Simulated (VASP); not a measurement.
# YAu2 (I4/mmm) in VASP: single point with PBEsol

Aim: the single point of YAu2 with PBEsol.

Everything below comes from runs of VASP 6.6.1. Logs are shortened: lines on timing, memory, paths and dates and some standing lists are left out, and cuts for length are marked.

### Step 1. The cell of the first run

It takes space group I4/mmm (No. 139, tetragonal). Conventional cell: a = 3.681 Å, b = 3.681 Å, c = 8.942 Å, α = 90.00°, β = 90.00°, γ = 90.00°. Y (site symmetry 4/mmm) has 10 Au at 2.98 to 3.00 Å and 4 Y at 3.68 Å within 3.9 Å. Within 3.9 Å of Au (site symmetry 4mm) lie 9 Au at 2.97 to 3.68 Å and 5 Y at 2.98 to 3.00 Å.

### Step 2. Single point, PBEsol

Input file INCAR:

```
SYSTEM = YAu2
PREC = Accurate
ENCUT = 520
EDIFF = 1E-6
ISMEAR = 0
SIGMA = 0.1
LREAL = .FALSE.
LASPH = .TRUE.
NELM = 100
ALGO = Normal
ISIF = 2
LWAVE = .FALSE.
LCHARG = .TRUE.
GGA = PS
LELF = .TRUE.
LVHAR = .TRUE.
NBANDS = 24
```

Input file KPOINTS:

```
regular mesh
0
G
  16 16 16
  0 0 0
```

Input file POSCAR:

```
YAu2
1.0
   -1.8405782673      1.8405782673      4.4711759835
    1.8405782673     -1.8405782673      4.4711759835
    1.8405782673      1.8405782673     -4.4711759835
Y Au
1 2
Direct
    0.0000000000      0.0000000000      0.0000000000
    0.6662742171      0.6662742171      0.0000000000
    0.3337257829      0.3337257829      0.0000000000
```

Potentials or basis: VASP PAW PBE potentials, release 64 (Y_sv, Au).

Command:

```
$ cat potpaw_PBE.64/Y_sv/POTCAR potpaw_PBE.64/Au/POTCAR > POTCAR
$ mpirun -np 1 vasp_std > vasp.out
```

OUTCAR:

```text
SYSTEM = YAu2
   PREC = Accurate
   ENCUT = 520
   EDIFF = 1E-6
   ISMEAR = 0
   LREAL = .FALSE.
   LASPH = .TRUE.
   NELM = 100
   ISIF = 2
   GGA = PS

 ion  position               nearest neighbor table
   1  0.000  0.000  0.000-   2 2.98   3 2.98   2 3.00   3 3.00   2 3.00   2 3.00   2 3.00   3 3.00
                             3 3.00   3 3.00
   2  0.666  0.666  0.000-   3 2.97   1 2.98   1 3.00   1 3.00   1 3.00   1 3.00   3 3.00   3 3.00
                             3 3.00   3 3.00
   3  0.334  0.334  0.000-   2 2.97   1 2.98   1 3.00   1 3.00   1 3.00   1 3.00   2 3.00   2 3.00
                             2 3.00   2 3.00

  LATTYP: Found a body centered tetragonal cell.
 ALAT       =     3.6811565346
 C/A-ratio  =     2.4292235016

  Lattice vectors:

 A1 = (  -1.8405782673,   1.8405782673,   4.4711759835)
 A2 = (   1.8405782673,  -1.8405782673,   4.4711759835)
 A3 = (   1.8405782673,   1.8405782673,  -4.4711759835)

Analysis of symmetry for initial positions (statically):
=====================================================================
 Subroutine PRICEL returns:
 Original cell was already a primitive cell.

 Routine SETGRP: Setting up the symmetry group for a
 body centered tetragonal supercell.

 Subroutine GETGRP returns: Found 16 space group operations
 (whereof 16 operations were pure point group operations)
 out of a pool of 16 trial point group operations.

The static configuration has the point symmetry D_4h.

Analysis of symmetry for dynamics (positions and initial velocities):
=====================================================================
 Subroutine PRICEL returns:
 Original cell was already a primitive cell.

 Routine SETGRP: Setting up the symmetry group for a
 body centered tetragonal supercell.

 Subroutine GETGRP returns: Found 16 space group operations
 (whereof 16 operations were pure point group operations)
 out of a pool of 16 trial point group operations.

The dynamic configuration has the point symmetry D_4h.

 Subroutine INISYM returns: Found 16 space group operations
 (whereof 16 operations are pure point group operations),
 and found     1 'primitive' translations

----------------------------------------------------------------------------------------

                                     Primitive cell

  volume of cell :      60.5885

  direct lattice vectors                    reciprocal lattice vectors
    -1.840578267  1.840578267  4.471175984     0.000000000  0.271653756  0.111827403
     1.840578267 -1.840578267  4.471175984     0.271653756  0.000000000  0.111827403
     1.840578267  1.840578267 -4.471175984     0.271653756  0.271653756  0.000000000

  length of vectors
     5.173670978  5.173670978  5.173670978     0.293770542  0.293770542  0.384176426

  position of ions in fractional coordinates (direct lattice)
     0.000000000  0.000000000  0.000000000
     0.666274217  0.666274217  0.000000000
     0.333725783  0.333725783  0.000000000

  ion indices of the primitive-cell ions
   primitive index   ion index
                 1           1
                 2           2
                 3           3

----------------------------------------------------------------------------------------

 KPOINTS: regular mesh

Automatic generation of k-mesh.
 Grid dimensions read from file:
 generate k-points for:   16   16   16

 Generating k-lattice:

  Cartesian coordinates                     Fractional coordinates (reciprocal lattice)
     0.000000000  0.016978360  0.006989213     0.062500000  0.000000000  0.000000000
     0.016978360  0.000000000  0.006989213     0.000000000  0.062500000  0.000000000
     0.016978360  0.016978360  0.000000000     0.000000000  0.000000000  0.062500000

  Length of vectors
     0.018360659  0.018360659  0.024011027

  Shift w.r.t. Gamma in fractional coordinates (k-lattice)
     0.000000000  0.000000000  0.000000000

 Subroutine IBZKPT returns following result:
 ===========================================

 Found    349 irreducible k-points:

 Following reciprocal coordinates:
            Coordinates               Weight
  0.000000  0.000000  0.000000      1.000000
  0.062500  0.000000  0.000000      8.000000
  0.125000  0.000000  0.000000      8.000000
  0.187500  0.000000  0.000000      8.000000
  0.250000  0.000000  0.000000      8.000000
  0.312500  0.000000  0.000000      8.000000
[... 16 lines left out ...]
 -0.125000  0.062500  0.000000     16.000000
 -0.062500  0.062500  0.000000      4.000000
 [... further k-points ...]
   k-points           NKPTS =    349   k-points in BZ     NKDIM =    349   number of bands    NBANDS=     24
   number of dos      NEDOS =    301   number of ions     NIONS =      3
   total plane-waves  NPLWV =  64000
   dimension x,y,z NGX =    40 NGY =   40 NGZ =   40
   dimension x,y,z NGXF=    80 NGYF=   80 NGZF=   80
   ions per type =               1   2
   NGX,Y,Z   is equivalent  to a cutoff of  12.85, 12.85, 12.85 a.u.
   NGXF,Y,Z  is equivalent  to a cutoff of  25.71, 25.71, 25.71 a.u.
 SYSTEM =  YAu2
   PREC   = accura    normal or accurate (medium, high low for compatibility)
   ISTART =      0    job   : 0-new  1-cont  2-samecut
   ICHARG =      2    charge: 1-file 2-atom 10-const
   ISPIN  =      1    spin polarized calculation?
   LNONCOLLINEAR =      F non collinear calculations
   LSORBIT =      F    spin-orbit coupling
   LASPH  =      T    aspherical Exc in radial PAW
   ENCUT  =  520.0 eV  38.22 Ry    6.18 a.u.   9.62  9.62  9.62*2*pi/ulx,y,z
   NELM   =    100;   NELMIN=  2; NELMDL= -5     # of ELM steps
   EDIFF  = 0.1E-05   stopping-criterion for ELM
   LREAL  =      F    real-space projection
   EDIFFG = 0.1E-04   stopping-criterion for IOM
   NSW    =      0    number of steps for IOM
   IBRION =     -1    ionic relax: 0-MD 1-quasi-New 2-CG
   NFREE  =      0    steps in history (QN), initial steepest desc. (CG)
   ISIF   =      2    stress and relaxation
   ISYM   =      2    0-nonsym 1-usesym 2-fastsym
   POTIM  = 0.5000    time-step for ionic-motion
   TEBEG  =    0.0;   TEEND  =   0.0 temperature during run
   PSTRESS=    0.0 pullay stress
   NELECT =      33.0000    total number of electrons
   NUPDOWN=      -1.0000    fix difference up-down
   EMIN   =  10.00;   EMAX   =-10.00  energy-range for DOS
   EFERMI =   0.00;   METHOD = LEGACY
   ISMEAR =     0;   SIGMA  =   0.10  broadening in eV -4-tet -1-fermi 0-gaus
   EFERMI_NEDOS =   21; number of points for ismear=-14 and -15
   IALGO  =     38    algorithm
   IMIX   =      4    mixing-type and parameters
     AMIX     =   0.40;   BMIX     =  1.00
     AMIX_MAG =   1.60;   BMIX_MAG =  1.00
  volume/ion in A,a.u.               =      20.20       136.29
  Fermi-wavevector in a.u.,A,eV,Ry     =   1.336953  2.526474 24.319631  1.787442
  Thomas-Fermi vector in A             =   2.465539
   LORBIT       =      0    0 simple, 1 ext, 2 COOP (PROOUT), +10 PAW based schemes
   GGA     = PS    functional components
   LHFCALC =     F    Hartree Fock is set to
   AEXX    =    0.0000 exact exchange contribution
   IVDW    =     0    specifies the selected vdW correction
   LEPSILON=     F    determine dielectric tensor
   LRPA    =     F    only Hartree local field effects (RPA)
 non-spin polarized calculation
 Gauss-broadening in eV      SIGMA  =   0.10
  energy-cutoff  :      520.00
  volume of cell :       60.59
 maximum number of plane-waves:      1665
   NGX = 19   NGY = 19   NGZ = 19

 number of electron      33.0000001 magnetization

 Free energy of the ion-electron system (eV)
  ---------------------------------------------------
  ext. energy  EPLUGINS =         0.00000000
  ---------------------------------------------------
  free energy    TOTEN  =       -17.29971794 eV

  energy without entropy =      -17.29447678  energy(sigma->0) =      -17.29709736

 E-fermi :   7.1495     XC(G=0): -11.8100

 val. band max:        7.1462315765   @ k =  -0.3750  -0.4375   0.0625
 cond. band min:       7.1588756241   @ k =   0.5000   0.5000   0.1250
 fundamental gap:      0.0126440476
 Fermi energy:         7.1494536526

 k-point     1 :       0.0000    0.0000    0.0000
  band No.  band energies     occupation
      1     -35.2654      2.00000
      2     -15.3567      2.00000
      3     -15.2324      2.00000
      4     -15.2324      2.00000
      5      -1.1862      2.00000
      6       1.4874      2.00000
[... 16 lines left out ...]
     23      16.3367      0.00000
     24      16.7746      0.00000

 k-point     2 :       0.0625    0.0000    0.0000
  band No.  band energies     occupation
      1     -35.2647      2.00000
      2     -15.3557      2.00000
      3     -15.2433      2.00000
      4     -15.2316      2.00000
      5      -1.1168      2.00000
      6       1.4941      2.00000
[... 16 lines left out ...]
     23      15.8516      0.00000
     24      16.3108      0.00000

 k-point     3 :       0.1250    0.0000    0.0000
  band No.  band energies     occupation
      1     -35.2627      2.00000
      2     -15.3529      2.00000
      3     -15.2741      2.00000
      4     -15.2293      2.00000
      5      -0.9124      2.00000
      6       1.5049      2.00000
[... 16 lines left out ...]
     23      15.0007      0.00000
     24      15.9098      0.00000

 k-point     4 :       0.1875    0.0000    0.0000
  band No.  band energies     occupation
      1     -35.2597      2.00000
      2     -15.3490      2.00000
      3     -15.3191      2.00000
      4     -15.2258      2.00000
      5      -0.5862      2.00000
      6       1.4918      2.00000
[... 16 lines left out ...]
     23      14.2932      0.00000
     24      15.8011      0.00000

 k-point     5 :       0.2500    0.0000    0.0000
  band No.  band energies     occupation
      1     -35.2562      2.00000
      2     -15.3740      2.00000
      3     -15.3418      2.00000
      4     -15.2216      2.00000
      5      -0.1636      2.00000
      6       1.4038      2.00000
[... 16 lines left out ...]
     23      13.9499      0.00000
     24      15.8000      0.00000

 k-point     6 :       0.3125    0.0000    0.0000
  band No.  band energies     occupation
      1     -35.2527      2.00000
      2     -15.4256      2.00000
      3     -15.3369      2.00000
      4     -15.2174      2.00000
      5       0.3078      2.00000
      6       1.2328      2.00000
[... 16 lines left out ...]
     23      14.1539      0.00000
     24      15.8407      0.00000
[... 379 lines left out ...]
 k-point    21 :      -0.2500    0.0625    0.0000
  band No.  band energies     occupation
      1     -35.2556      2.00000
      2     -15.3724      2.00000
      3     -15.3400      2.00000
      4     -15.2322      2.00000
      5      -0.1861      2.00000
      6       1.4546      2.00000
[... 16 lines left out ...]
     23      13.8566      0.00000
     24      15.6671      0.00000

 k-point    22 :      -0.1875    0.0625   -0.0000
  band No.  band energies     occupation
      1     -35.2591      2.00000
      2     -15.3464      2.00000
      3     -15.3185      2.00000
      4     -15.2365      2.00000
      5      -0.5872      2.00000
      6       1.5377      2.00000
[... 16 lines left out ...]
     23      14.4126      0.00000
     24      15.5763      0.00000

 k-point    23 :      -0.1250    0.0625    0.0000
  band No.  band energies     occupation
      1     -35.2621      2.00000
      2     -15.3507      2.00000
      3     -15.2734      2.00000
      4     -15.2401      2.00000
      5      -0.8893      2.00000
      6       1.5416      2.00000
[... 16 lines left out ...]
     23      15.1262      0.00000
     24      15.5540      0.00000

 k-point    24 :      -0.0625    0.0625    0.0000
  band No.  band energies     occupation
      1     -35.2640      2.00000
      2     -15.3541      2.00000
      3     -15.2434      2.00000
      4     -15.2416      2.00000
      5      -1.0697      2.00000
      6       1.5156      2.00000
[... 16 lines left out ...]
     23      15.4477      0.00000
     24      16.0551      0.00000

 [... further k-points ...]
[... 5 lines left out ...]
  --------------------------------------------------------------------------------------
  -------------------------------------------------------------------------------------
  Total       -0.0977854     -0.0977854     -0.0951074      0.0000000      0.0000000      0.0000000
  in kB       -2.5857953     -2.5857953     -2.5149792      0.0000000      0.0000000      0.0000000
  external PRESSURE =      -2.5621900 kB  Pullay stress =       0.0000000 kB

 VOLUME and BASIS-vectors are now :
 -----------------------------------------------------------------------------
  energy-cutoff  :      520.00
  volume of cell :       60.59
      direct lattice vectors                 reciprocal lattice vectors
    -1.840578267  1.840578267  4.471175984     0.000000000  0.271653756  0.111827403
     1.840578267 -1.840578267  4.471175984     0.271653756  0.000000000  0.111827403
     1.840578267  1.840578267 -4.471175984     0.271653756  0.271653756  0.000000000

 POSITION                                       TOTAL-FORCE (eV/Angst)
 -----------------------------------------------------------------------------------
      0.00000      0.00000      0.00000         0.000000      0.000000     -0.000000
      0.00000      0.00000      5.95806        -0.000000     -0.000000     -0.008840
      0.00000      0.00000      2.98429         0.000000      0.000000      0.008840
 -----------------------------------------------------------------------------------
    total drift:                               -0.000000      0.000000     -0.000000

  FREE ENERGIE OF THE ION-ELECTRON SYSTEM (eV)
  ---------------------------------------------------
  free  energy   TOTEN  =       -17.2997179420 eV

  energy  without entropy=      -17.2944767773  energy(sigma->0) =      -17.29709736
```

Wall time 9 min (1 thread of AMD EPYC 7R13 (Zen 3), shared host); peak memory 0.63 GiB.

Results:

| Item | Value |
| --- | --- |
| Free energy | -17.2997 eV |
| Pressure | -0.3 GPa |
| Largest force | 0.009 eV/Å |
| Band gap on the k mesh | zero (an odd number of electrons rules out a gap without spin polarisation) |

Forces in eV/Å, atoms in the order of the input:
```
Y    0.000  0.000  0.000
Au   0.000  0.000 -0.009
Au   0.000  0.000  0.009
```

Caveat: the PAW data sets were made with another functional, which shifts forces and pressure a little; spin-orbit coupling is left out, which moves the levels of the heavy elements.
